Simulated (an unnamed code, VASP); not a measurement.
**Cross-check of Ca12F23 (V_F) between VASP and the unnamed code**

Wanted: the spread between two codes on one cell, functional and k mesh. The cell is taken from a series of runs on this material, whose earlier steps may have relaxed, scaled, displaced or heated it; both programs get it as it stands.

Method: plane waves, with VASP 6.6.1 beside it; HSE06, in the unnamed code.

### 1. Set-up

The cell holds 35 atoms: 12 Ca and 23 F. Cell: a = 7.665 Å, b = 7.665 Å, c = 11.498 Å, α = 60.0°, β = 60.0°, γ = 60.0°. It derives from CaF2 (CaF2 (Fm-3m)). Nearest the centre at fractional (0.375, 0.375, 0.583): F27 at 2.46 Å, F21 at 2.46 Å, Ca6 at 2.46 Å, Ca9 at 2.46 Å, Ca12 at 2.47 Å, F33 at 2.48 Å, F23 at 2.48 Å, F29 at 2.48 Å. The cell carries charge +1.

As a file:

```xyz
35
Lattice="0.0000 5.4203 5.4203 5.4203 0.0000 5.4203 8.1305 8.1305 0.0000" Properties=species:S:1:pos:R:3 pbc="T T T"
Ca    8.1314    8.1318    0.0184
Ca    2.7274    2.7281    0.0147
Ca    5.3909    5.3919    0.0421
Ca   10.8106    8.1312    2.7303
Ca    5.4177    8.1413    8.1142
Ca    8.2068   10.7857    8.0597
Ca    8.1306   10.8108    2.7304
Ca    8.1405    5.4179    8.1140
Ca   10.7853    8.2072    8.0599
Ca    2.7330    2.7334    5.3873
Ca    5.3208    5.3212    5.5338
Ca    8.2040    8.2044    5.4849
F     4.0505    4.0510    4.0665
F     1.3454    1.3458    1.3313
F     4.0688    4.0694    1.3588
F     9.5110    9.5115    4.0772
F     6.7783    6.7788    1.5774
F     6.7735    4.0362    6.8018
F     4.1163    1.3245    4.0569
F     9.4865    6.7934    6.7787
F     6.7708    4.3159    4.0749
F    12.1864    9.5003    6.7620
F     9.2580    6.7861    4.0663
F     4.0358    6.7739    6.8019
F     1.3241    4.1169    4.0569
F     6.7929    9.4867    6.7785
F     4.3159    6.7714    4.0750
F     9.4997   12.1867    6.7621
F     6.7860    9.2582    4.0659
F     6.8815    6.8817    9.3968
F     4.0391    4.0395    6.8464
F     9.4940    9.4942    9.4768
F     6.7698    6.7704    6.5430
F    12.1175   12.1177    9.5776
F     9.5102    9.5106    6.7496
```

### 2. VASP: single point, HSE06

With cell and atoms fixed, the geometry can't cause a difference; cores, projectors, grids and the points listed under the comparison can.

Lines of VASP's logs that name or quote its potential files are left out.

The run reads the wave functions of an earlier VASP run, which isn't shown here.

The input, INCAR:

```
SYSTEM = Ca12F23
PREC = Accurate
ENCUT = 520
EDIFF = 1E-06
NELM = 100
ISMEAR = 0
SIGMA = 0.01
LREAL = Auto
ALGO = Normal
LHFCALC = .TRUE.
AEXX = 0.25
GGA = PE
HFSCREEN = 0.208
LASPH = .TRUE.
NELECT = 280
NBANDS = 164
PRECFOCK = Fast
LORBIT = 11
LWAVE = .FALSE.
LCHARG = .FALSE.
ISIF = 2
ISYM = 0
```

The input, POSCAR:

```
Ca12F23
1.0
    0.0000000000      5.4203027040      5.4203027040
    5.4203027040      0.0000000000      5.4203027040
    8.1304540559      8.1304540559      0.0000000000
Ca F
12 23
Direct
    0.0017295323      0.0016592114      0.9990155352
    0.0014103300      0.0012967292      0.3345957243
    0.0039728262      0.0037860156      0.6605276540
    0.0046944096      0.4990273007      0.9969578951
    0.9997442178      0.4972485333      0.3348438999
    0.9813628706      0.5055767222      0.6723363115
    0.4991082906      0.0046298463      0.9969327511
    0.4973310654      0.9996323234      0.3348134514
    0.5056673666      0.9813123588      0.6723238486
    0.4969914434      0.4969233047      0.0048639054
    0.5105154318      0.5104307702      0.3141378489
    0.5059900553      0.5059205020      0.6717657615
    0.3751626648      0.3750713135      0.2481412029
    0.1228458102      0.1227706100      0.0836264853
    0.1253925306      0.1252857237      0.4169181660
    0.3761425377      0.3760587274      0.9190941717
    0.1455570635      0.1454602919      0.7367141750
    0.3749359410      0.8799359524      0.2464777819
    0.1167082398      0.6317621703      0.0851031342
    0.3768817303      0.8737249915      0.5843012796
    0.1494368024      0.6023437899      0.4312038191
    0.3759903339      0.8715431377      0.9178278086
    0.1470777691      0.6031177533      0.7365974766
    0.8800192431      0.3748762256      0.2464665290
    0.6318562279      0.1166044884      0.0851166066
    0.8737737402      0.3768001812      0.5842930600
    0.6024142950      0.1493977023      0.4312313039
    0.8716341756      0.3759084525      0.9178033202
    0.6031230541      0.1470090618      0.7366285448
    0.8668331689      0.8667962133      0.2685272741
    0.6315972898      0.6315110458      0.0757741276
    0.8742159358      0.8741783958      0.5849168894
    0.6036110302      0.6035150038      0.4303090071
    0.8835092143      0.8834720883      0.9014056254
    0.6226567463      0.6225855916      0.7546444126
```

The input, KPOINTS:

```
Automatic mesh
0
Gamma
1 1 1
0.25 0.25 0.25
```

The projector-augmented-wave data sets are Ca_sv and F (PBE family, release 64).

The run is started by

```
> export OMP_NUM_THREADS=3
> mpirun -np 1 vasp_std
```

Numbers of over 12 decimals in the logs are rounded to 6 here.

Log:

```text
[banner, memory and clock lines left out]
running    1 mpi-ranks, on    1 nodes
[...]
Offloading initialized ...    1 GPUs detected
[...]
LDA part: xc-table for (Slater+PW92), standard interpolation
|                                                                             |
|           W    W    AA    RRRRR   N    N  II  N    N   GGGG   !!!           |
|           W    W   A  A   R    R  NN   N  II  NN   N  G    G  !!!           |
|           W    W  A    A  R    R  N N  N  II  N N  N  G       !!!           |
|           W WW W  AAAAAA  RRRRR   N  N N  II  N  N N  G  GGG   !            |
|           WW  WW  A    A  R   R   N   NN  II  N   NN  G    G                |
|           W    W  A    A  R    R  N    N  II  N    N   GGGG   !!!           |
|                                                                             |
|     Your generating k-point grid is not commensurate with the symmetry      |
|     of the lattice. This can cause slow convergence with respect to         |
|     k-points for HF-type calculations.                                      |
[...]
|      ) and/or shift your grid to Gamma (G) (e.g. required for               |
|        hexagonal, fcc, and fcc-orthorhombic lattices).                      |
|      ) and/or set KBLOWUP = .FALSE.                                         |
|                                                                             |

 found WAVECAR, reading the header
 POSCAR, INCAR and KPOINTS ok, starting setup
[...]
reading WAVECAR
 the WAVECAR file was read successfully
 initial charge from wavefunction
 entering main loop
       N       E                     dE             d eps       ncg     rms          rms(c)
DAV:   1    -0.242383938202E+03   -0.24238E+03   -0.78229E+00   432   0.979E+00    0.189E+00
DAV:   2    -0.242391044250E+03   -0.71060E-02   -0.56779E-01   416   0.244E+00    0.116E+00
DAV:   3    -0.242354131895E+03    0.36912E-01   -0.13873E-01   416   0.113E+00    0.715E-01
DAV:   4    -0.242351208839E+03    0.29231E-02   -0.19787E-02   432   0.388E-01    0.497E-01
[...]
DAV:   9    -0.242347807549E+03    0.17890E-04   -0.21554E-05   448   0.157E-02    0.294E-02
DAV:  10    -0.242347804278E+03    0.32718E-05   -0.62268E-06   336   0.102E-02    0.175E-02
DAV:  11    -0.242347804679E+03   -0.40161E-06   -0.22407E-06   240   0.681E-03
   1 F= -.24234780E+03 E0= -.24234780E+03  d E =-.476441E-50
```

Hardware: 1 × NVIDIA H100 80GB HBM3 (shared with other runs) with 1 MPI rank × 3 threads of AMD EPYC 7R13 (Zen 3), shared host.

OUTCAR, selected parts (step 2):

```text
  Total        1.9175415      1.9196726      2.6491434      0.3324825      0.0419268      0.0341080
  in kB        6.4307773      6.4379243      8.8843197      1.1150325      0.1406081      0.1143865
  external PRESSURE =       7.2510071 kB  Pullay stress =       0.0000000 kB

 POSITION                                       TOTAL-FORCE (eV/Angst)
 -----------------------------------------------------------------------------------
      8.13144      8.13182      0.01837        -0.011825     -0.011136     -0.012828
      2.72744      2.72806      0.01467         0.004624      0.002414     -0.035003
      5.39091      5.39192      0.04206         0.011223      0.007932     -0.012993
     10.81060      8.13117      2.73032        -0.002380     -0.030366      0.029921
      5.41767      8.14135      8.11415         0.033365      0.005776     -0.002335
      8.20678     10.78568      8.05966        -0.038350      0.031861      0.038063
      8.13061     10.81083      2.73041        -0.030068     -0.001630      0.029658
      8.14050      5.41787      8.11399         0.008219      0.035128     -0.001379
     10.78531      8.20717      8.05988         0.032459     -0.037415      0.036921
      2.73302      2.73339      5.38732        -0.008505     -0.008072      0.010889
      5.32077      5.32123      5.53384         0.036841      0.037564     -0.038997
      8.20400      8.20438      5.48486        -0.042687     -0.041786     -0.028615
      4.05050      4.05100      4.06650         0.006108      0.006890     -0.006574
      1.34538      1.34578      1.33132         0.006610      0.005435      0.002108
[...]
-----------------------------------------------------------------------------------
    total drift:                               -0.003883     -0.005580     -0.005830

  FREE ENERGIE OF THE ION-ELECTRON SYSTEM (eV)
  ---------------------------------------------------
  free  energy   TOTEN  =      -242.3478046791 eV

  energy  without entropy=     -242.3478046791  energy(sigma->0) =     -242.34780468

[... 3 further parts left out ...]
[key lines of the parts left out:]
E-fermi :  -2.5987
```

The cell is charged against a uniform background. The k-mesh is coarse for exact exchange; levels may shift by about 0.1 eV on a finer one.

(Part 1 of 2 ends here.)

[Lines on the potential files, build, host, timing and source positions are cut from VASP's logs without a mark.]

[Logs are printed without paths, hosts, clocks, repeated set-up lines and the standing remarks that a program may print on its own settings, such as how far it seeks lower states.]

[Hosts, paths, dates, database ids (printed as entryN), source tags and the programs' standing remarks are cut or masked in the printed files.]

[VASP runs that did not converge can be left out without a line of their own.]
